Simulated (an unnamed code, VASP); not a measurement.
**CaWO4 (C2/c): VASP beside the unnamed code**

Aim: how closely do two programs agree when they are given the same cell, functional and k mesh? The cell is taken from a series of runs on this material, whose earlier steps may have relaxed, scaled, displaced or heated it; both programs get it as it stands.

Program: the unnamed code. Level of theory: plane waves, with VASP 6.6.1 beside it; HSE06. Results are calculated unless marked as measured.

## 1. Starting point

Symmetry: I4_1/a, No. 88, tetragonal system. The conventional cell has a = 5.223 Å, b = 5.223 Å, c = 11.253 Å, α = 90.00°, β = 90.00°, γ = 90.00°. Nearest to Ca lie 8 O at 2.42 to 2.45 Å. Nearest to W lie 4 O at 1.79 Å. O has 1 W at 1.79 Å and 2 Ca at 2.42 to 2.45 Å nearest. Farther neighbours and most contacts between anions are not listed. That group holds within 0.01 Å; judged at 0.001 Å it is C2/c (No. 15).

## 2. The unnamed code: single point, HSE06

The unnamed code runs on its PAW soft_1 files.

A single point takes one fixed geometry, so differences don't come from the geometry; what else differs is listed under the comparison.

Input file input.yaml:

```yaml
crystal:
  lattice:
    - [3.692338708, -5.6266522714, -0.0477728025]
    - [3.692338708, 5.6266522714, -0.0477728025]
    - [-3.64381201, 0.0, 3.7411556105]
  atoms:
    - { symbol: Ca, position: [0.6250081814, 0.3749918186, 0.25] }
    - { symbol: Ca, position: [0.3749918186, 0.6250081814, 0.75] }
    - { symbol: W, position: [0.1249380139, 0.8750619861, 0.25] }
    - { symbol: W, position: [0.8750619861, 0.1249380139, 0.75] }
    - { symbol: O, position: [0.9436325878, 0.3676103702, 0.6639724926] }
    - { symbol: O, position: [0.6323896298, 0.0563674122, 0.8360275074] }
    - { symbol: O, position: [0.0563674122, 0.6323896298, 0.3360275074] }
    - { symbol: O, position: [0.3676103702, 0.9436325878, 0.1639724926] }
    - { symbol: O, position: [0.279636987, 0.2036751191, 0.6473854698] }
    - { symbol: O, position: [0.7963248809, 0.720363013, 0.8526145302] }
    - { symbol: O, position: [0.720363013, 0.7963248809, 0.3526145302] }
    - { symbol: O, position: [0.2036751191, 0.279636987, 0.1473854698] }
basis:
  ecutwfc: 420
  xc_grid: 2
hamiltonian:
  xc: hse06
  pseudopotentials: { kind: paw, paw: { folder: soft_1 } }
kpoints:
  mp_grid: { grid: [4, 4, 5] }
scf:
  occupations: { method: fermi_dirac, width: 0.01 }
  max_iter: 150
output:
  forces: true
  stress: true
checkpoint:
  write: "../hse06.run"
  compress: false
  write_wavefunctions: false
  write_every: 100000
```

The run is started by

```
$ dft run input.yaml --threads 4 --pin off --max-ram 15073MiB --backend cpu --events-out ev --progress --plain --runs-dir out
```

Numbers of over 12 decimals in the logs are rounded to 6 here.

Log:

```text
Warning: output.stress: scf.convergence.dr2_threshold = 1e-7 eV (the SCF's general default) is looser than the 1.2e-9 eV advised for a printed stress (1e-10 eV for each atom of the cell: 12). What an SCF threshold leaves in a stress goes as its square root, and in the free energy as the threshold itself, and one threshold admits the most on a small cell: [figures from the program's tests cut] Set scf.convergence.dr2_threshold to 1.2e-9 eV or tighter. The threshold is an SCF's pass mark: one that does not reach it within its budget of iterations ends unconverged, or closes short of it on a stop that the run arms, and scf.convergence.dr2_threshold's page says what that costs each kind of run
Warning: output.stress: scf.exx.energy_threshold = 1e-6 eV is looser than the 1.2e-7 eV advised for a stress under a hybrid functional (1e-8 eV for each atom of the cell: 12). Every SCF of the exchange loop can meet its threshold on dr2 while the loop round them stops early: no threshold on dr2 bounds what that leaves in the stress. Set scf.exx.energy_threshold to 1.2e-7 eV or tighter. The threshold is the loop's pass mark: a loop that does not reach it within its budget of cycles ends unconverged, and scf.exx.energy_threshold's page has the law
Engine: dft, aarch64-unknown-linux-gnu
Pseudopotentials: kind: paw
Pseudopotential: Ca, paw, valence charge 10, recommended cutoff 420 eV (normal), soft_1/Ca.paw
Pseudopotential: W, paw, valence charge 14, recommended cutoff 420 eV (normal), soft_1/W.paw
Pseudopotential: O, paw, valence charge 6, recommended cutoff 420 eV (normal), soft_1/O.paw
Functional definition: HSE06
  parameter a = 0.25
  parameter omega = 0.11/bohr
  exchange = pbe_x - a*pbe_x_sr(omega) + a*exact_x_sr(omega)
  correlation = pbe_c
Crystal: 12 atoms, lattice volume = 153.490 Å³
Basis set: ecut = 420 eV, 3027 PW (Γ), exchange–correlation on 90×90×72 points (8 copies of the dense FFT grid, shifted against one another)
Bands: 60, of which v1, the nominal top of the filled ones, is band 48 counted from 1 (47 counted from 0)
Symmetry: 4 space group operations
Space group: C2/c (ITA 15), of the structure as read, at distance tolerance 5.4e-5 Å
k-points: 27 of 80
Non-local potential: Ca, projectors of the file, l = 0: 3, l = 1: 2, l = 2: 2
Non-local potential: W, projectors of the file, l = 0: 3, l = 1: 2, l = 2: 2, l = 3: 1
Non-local potential: O, projectors of the file, l = 0: 2, l = 1: 2, l = 2: 1
PAW form: soft (Blöchl's): semilocal exchange-correlation on the pseudo side does not see the compensation charge
PAW frozen core: Ca, regenerated for the run's functional, and the local potential with it (the file was generated under x = pbe(κ = 0.804, μ = 0.219515), c = pbe(β = 0.066725))
PAW frozen core: W, regenerated for the run's functional, and the local potential with it (the file was generated under x = pbe(κ = 0.804, μ = 0.219515), c = pbe(β = 0.066725))
PAW frozen core: O, regenerated for the run's functional, and the local potential with it (the file was generated under x = pbe(κ = 0.804, μ = 0.219515), c = pbe(β = 0.066725))
PAW one-centre angular grid: Ca, 110 points (default); XC on 64 Gauss nodes
PAW one-centre angular grid: W, 590 points (default); XC on 64 Gauss nodes
PAW one-centre angular grid: O, 110 points (default); XC on 96 Gauss nodes
Initial density: superposition of atomic densities (chi_scale 0.1, normalization cell, long waves kept (reshape's long-wave potential 0.04 eV rms))
Initial wavefunctions: pseudopotential atomic-orbital guess
Functional: x = pbe(κ = 0.804, μ = 0.219515), c = pbe(β = 0.066725), warm-up for x = pbe(κ = 0.804, μ = 0.219515) + 0.25 (exact − pbe) at short range (hse, ω = 0.207870 Å⁻¹), c = pbe(β = 0.066725); HSE06 as pw.x's `hse` composes it (authors' and Libxc's form: `xc: wpbeh`)
SCF iter   1: F=—  HF=-28966.341059 eV  |F-HF|=—  |Δ(HF+E_count)|=         —  Δρ=1.10e-1  dr2=3.54e1  ethr=1.00e-1  ⟨swp⟩=7.4  Hψ=5576  notcnv=0
preconditioner: auto → none  [insulator: Δε(μ)=4.293 eV  Ē_g=13.824 eV  σ=0.010 eV  W_gap=1.00  n_scr=36 (ndim 8)  ℏωp=26.1 eV  f_vac=0.000  D(μ)=0.00/eV (n_scr^D=0)]
SCF iter   2: F=—  HF=-28964.535258 eV  |F-HF|=—  |Δ(HF+E_count)|=    1.81e0  Δρ=1.36e-1  dr2=4.25e1  ethr=3.69e-2  ⟨swp⟩=5.5  Hψ=5620  notcnv=0
iter 3 solved again at ethr=6.82e-4 eV; its pass at ethr=3.69e-2 eV (dr2=6.54e-1 eV) is discarded
SCF iter   3: F=—  HF=-28957.162879 eV  |F-HF|=—  |Δ(HF+E_count)|=    7.37e0  Δρ=2.53e-2  dr2=7.07e-1  ethr=6.82e-4  ⟨swp⟩=7.7  Hψ=8811  notcnv=0  defer=45
SCF iter   4: F=—  HF=-28957.163908 eV  |F-HF|=—  |Δ(HF+E_count)|=   1.03e-3  Δρ=1.16e-2  dr2=9.53e-2  ethr=6.82e-4  ⟨swp⟩=4.9  Hψ=3715  notcnv=0  defer=114
SCF iter   5: F=—  HF=-28957.182932 eV  |F-HF|=—  |Δ(HF+E_count)|=   1.90e-2  Δρ=2.27e-3  dr2=6.71e-3  ethr=9.93e-5  ⟨swp⟩=6.8  Hψ=4883  notcnv=0  defer=49
SCF iter   6: F=-28957.183735 eV  HF=-28957.183604 eV  |F-HF|=1.30e-4  |Δ(HF+E_count)|=   6.72e-4  Δρ=5.14e-4  dr2=1.44e-4  ethr=6.99e-6  ⟨swp⟩=4.9  Hψ=3944  notcnv=0  defer=150
SCF 1 stopped early in 6 iterations: F = -28957.183735 eV  dr2 = 1.44e-4
  greatest PAW one-centre occupation: 1.000 electrons in one spin orbital (limit 2), on the W atom at site 3 (counted from 0), in its partial waves of l = 0
[...]
Frozen-core exchange: fock
SCF iter   1: F=—  HF=-28958.298922 eV  |F-HF|=—  |Δ(HF+E_count)|=         —  Δρ=1.36e-2  dr2=4.96e-1  ethr=1.50e-6  ⟨swp⟩=10.4  Hψ=8319  notcnv=0
preconditioner: auto → none  [insulator: Δε(μ)=5.956 eV  Ē_g=16.399 eV  σ=0.010 eV  W_gap=1.00  n_scr=36 (ndim 8)  ℏωp=26.1 eV  f_vac=0.037  D(μ)=0.00/eV (n_scr^D=0)]
SCF iter   2: F=—  HF=-28958.191046 eV  |F-HF|=—  |Δ(HF+E_count)|=   1.08e-1  Δρ=5.34e-3  dr2=7.22e-2  ethr=1.50e-6  ⟨swp⟩=5.2  Hψ=6696  notcnv=0
SCF iter   3: F=—  HF=-28958.221496 eV  |F-HF|=—  |Δ(HF+E_count)|=   3.04e-2  Δρ=3.08e-3  dr2=2.29e-2  ethr=1.50e-6  ⟨swp⟩=5.4  Hψ=6572  notcnv=0
[...]
SCF iter   5: F=—  HF=-28958.218609 eV  |F-HF|=—  |Δ(HF+E_count)|=   2.36e-3  Δρ=1.01e-3  dr2=2.05e-3  ethr=1.14e-6  ⟨swp⟩=5.0  Hψ=5241  notcnv=0
SCF iter   6: F=—  HF=-28958.218210 eV  |F-HF|=—  |Δ(HF+E_count)|=   3.99e-4  Δρ=3.98e-4  dr2=3.95e-4  ethr=1.14e-6  ⟨swp⟩=3.0  Hψ=3404  notcnv=0
SCF iter   7: F=—  HF=-28958.218152 eV  |F-HF|=—  |Δ(HF+E_count)|=   5.79e-5  Δρ=2.05e-4  dr2=1.33e-4  ethr=3.77e-7  ⟨swp⟩=2.9  Hψ=2988  notcnv=0
SCF iter   8: F=-28958.218131 eV  HF=-28958.218130 eV  |F-HF|=3.78e-7  |Δ(HF+E_count)|=   2.19e-5  Δρ=1.75e-5  dr2=1.93e-5  ethr=1.04e-7  ⟨swp⟩=3.0  Hψ=3307  notcnv=0
SCF 2 stopped early in 8 iterations: F = -28958.218131 eV  dr2 = 1.93e-5
  Residual-converged pass: ⟨swp⟩=4.0  Hψ=4922  notcnv=0  max |occ|·‖R‖ = 6.1e-6 eV (tolerance 6.7e-6 eV)  dr2=1.94e-5  dr2_onsite=1.67e-8  max |Δocc| = 0.0e0
hybrid outer 1: dexx = +5.102e-2 eV, tail = 1.27e-4 eV
Exchange kernel: α = 0.2500, screened, ω = 0.2079 Å⁻¹, Wigner–Seitz truncation, v(0) = 1046.6748 eV·Å³, q-mesh 4×4×5, nearest image of the exchange supercell L = 21.54 Å, pair-density grid 27×27×24, without the augmentation charges, whose exchange is taken in its separable form by FFT convolution over the k-point mesh (sized by the pseudopotential files, 40×40×27 at the most), smooth part of the exact exchange by density-matrix convolution
Frozen-core exchange: fock
SCF iter   1: F=—  HF=-28958.217884 eV  |F-HF|=—  |Δ(HF+E_count)|=         —  Δρ=2.14e-4  dr2=7.14e-5  ethr=6.59e-7  ⟨swp⟩=7.3  Hψ=4186  notcnv=0
preconditioner: auto → none  [insulator: Δε(μ)=5.662 eV  Ē_g=16.241 eV  σ=0.010 eV  W_gap=1.00  n_scr=36 (ndim 8)  ℏωp=26.1 eV  f_vac=0.042  D(μ)=0.00/eV (n_scr^D=0)]
SCF iter   2: F=—  HF=-28958.217869 eV  |F-HF|=—  |Δ(HF+E_count)|=   1.49e-5  Δρ=3.12e-5  dr2=1.67e-6  ethr=7.11e-8  ⟨swp⟩=3.0  Hψ=3480  notcnv=0
SCF iter   3: F=—  HF=-28958.217872 eV  |F-HF|=—  |Δ(HF+E_count)|=   2.74e-6  Δρ=2.07e-5  dr2=8.36e-7  ethr=1.09e-9  ⟨swp⟩=5.1  Hψ=4692  notcnv=0  defer=8
SCF iter   4: F=—  HF=-28958.217872 eV  |F-HF|=—  |Δ(HF+E_count)|=   1.93e-7  Δρ=2.40e-6  dr2=8.12e-9  ethr=7.81e-10  ⟨swp⟩=3.0  Hψ=3057  notcnv=0
SCF iter   5: F=—  HF=-28958.217872 eV  |F-HF|=—  |Δ(HF+E_count)|=   4.29e-8  Δρ=2.93e-6  dr2=1.59e-8  ethr=5.20e-12  ⟨swp⟩=6.0  Hψ=5968  notcnv=0  defer=12
SCF iter   6: F=-28958.217872 eV  HF=-28958.217872 eV  |F-HF|=2.76e-10  |Δ(HF+E_count)|=   3.72e-9  Δρ=4.04e-7  dr2=3.91e-10  ethr=5.20e-12  ⟨swp⟩=3.1  Hψ=3685  notcnv=0
SCF 3 converged in 6 iterations: F = -28958.217872 eV  dr2 = 3.91e-10
  Residual-converged pass: ⟨swp⟩=2.6  Hψ=2947  notcnv=0  max |occ|·‖R‖ = 1.1e-6 eV (tolerance 1.1e-6 eV)  dr2=3.80e-10  dr2_onsite=1.46e-11  max |Δocc| = 0.0e0
hybrid outer 2: dexx = +3.138e-6 eV, tail = 3.26e-8 eV, Δε = 4.04e-3 eV (about 7.37e-5 eV left of the loop's levels), ΔF = 1.01e-2 eV/Å (tail 8.62e-4)
hybrid SCF converged: 2 outer / 14 inner (+6 warm-up), last move |dexx| = 3.14e-6 eV, tail = 3.26e-8 eV
Stability not checked: this state was not tested for a lower state beside it, because the functional holds exact exchange (a hybrid, or Hartree-Fock), whose exchange loop this test does not read (fock_operator; see scf.lower_state_search)
Free energy (F): -28958.217872 eV
Frozen-core exchange: fock
Harris-Foulkes:  -28958.217872 eV  (|F-HF|=2.76e-10)
Internal energy: -28958.217872 eV  (E = F + TS)
E sigma→0 (E₀):  -28958.217872 eV
Fermi energy:    9.233113 eV
--- Per-component energies (eV) ---
  E_band       = -975.747819
  E_kinetic    = 2697.789385
  E_local      = -6158.938619  (includes V_loc(G=0)·N_el)
  E_nonlocal   = 542.158476
  E_hartree    = 2231.028538
  E_xc         = -1088.230695
  E_vxc        = -1198.080342  (∫ρ·V_xc dr)
  E_exx        = -293.123637  (= α·E_x^exact, valence–valence)
  E_paw        = -20168.872997  (= ΣΔE_a)
  E_vpaw       = -734.492181  (= ΣTr[D̂ρ^β])
  E_aug_tail   = 0.006416  (compensation charges beyond the density's cutoff)
  E_ewald      = -6713.670329
  E_core_change = -6.364407  (= ΣΔE_core)
  E_smearing   = -0.000000  (= −TS)
  E_closure    = -0.000002  (closes the sum)
  Σ components = -28958.217872   (vs F -28958.217872, Δ=3.64e-12)
--- Forces (eV/Å), atoms counted from 1 ---
  atom   1  Ca     0.00000000    -0.00040649     0.00000000
  atom   2  Ca     0.00000000     0.00040649     0.00000000
  atom   3  W      0.00000000    -0.00464073     0.00000000
  atom   4  W      0.00000000     0.00464073     0.00000000
  atom   5  O     -0.54140982    -0.37619420     0.14389903
  atom   6  O      0.54140982    -0.37619420    -0.14389903
  atom   7  O      0.54140982     0.37619420    -0.14389903
  atom   8  O     -0.54140982     0.37619420     0.14389903
  atom   9  O     -0.14348669    -0.37342008    -0.54082083
  atom  10  O      0.14348669    -0.37342008     0.54082083
  atom  11  O      0.14348669     0.37342008     0.54082083
  atom  12  O     -0.14348669     0.37342008    -0.54082083
  max |Σ_I F_I| component: 0.00e0 eV/Å
--- Stress (GPa, compression-positive) ---
       -0.716753       0.000000       0.001919
        0.000000      -0.359757      -0.000000
        0.001919      -0.000000      -0.720533
  P = ⅓ Tr σ = -0.5990 GPa (-5.990 kbar)
--- Band table (eV; the first three rows and the last of 27) ---
  k-point 0: bands = [... 44 lower, 5.7289, 6.0371, 6.3957, 6.3968, 12.0621]
  k-point 1: bands = [... 44 lower, 5.8721, 5.9122, 6.0257, 6.2636, 12.1760]
  k-point 2: bands = [... 44 lower, 5.5788, 5.7919, 5.9940, 6.0085, 12.2524]
  k-point 26: bands = [... 44 lower, 5.7143, 5.8084, 5.9781, 6.0539, 12.2466]
  guard bands above this table: 11 of the run's 60 bands. The solve was not asked for them (output.publish_guard_bands: true or output.eigenvalues: true publishes all)
```

Elapsed: 74 s, on 4 threads of Arm Neoverse V2, shared host; peak memory 4.6 GiB.

In the SCF lines HF is the Harris–Foulkes energy and dr2 the Hartree energy of the density residual, in eV; the loop may stop once dr2 is under the threshold and the program's other checks hold. Hψ counts applications of the Hamiltonian.

The run ends at a pressure of -0.60 GPa, with forces up to 0.67 eV/Å.

(Part 1 of 2 ends here.)

[Lines on the potential files, build, host, timing and source positions are cut from VASP's logs without a mark.]

[Logs are printed without paths, hosts, clocks, repeated set-up lines and the standing remarks that a program may print on its own settings, such as how far it seeks lower states.]

[Hosts, paths, dates, database ids (printed as entryN), source tags and the programs' standing remarks are cut or masked in the printed files.]

[VASP runs that did not converge can be left out without a line of their own.]
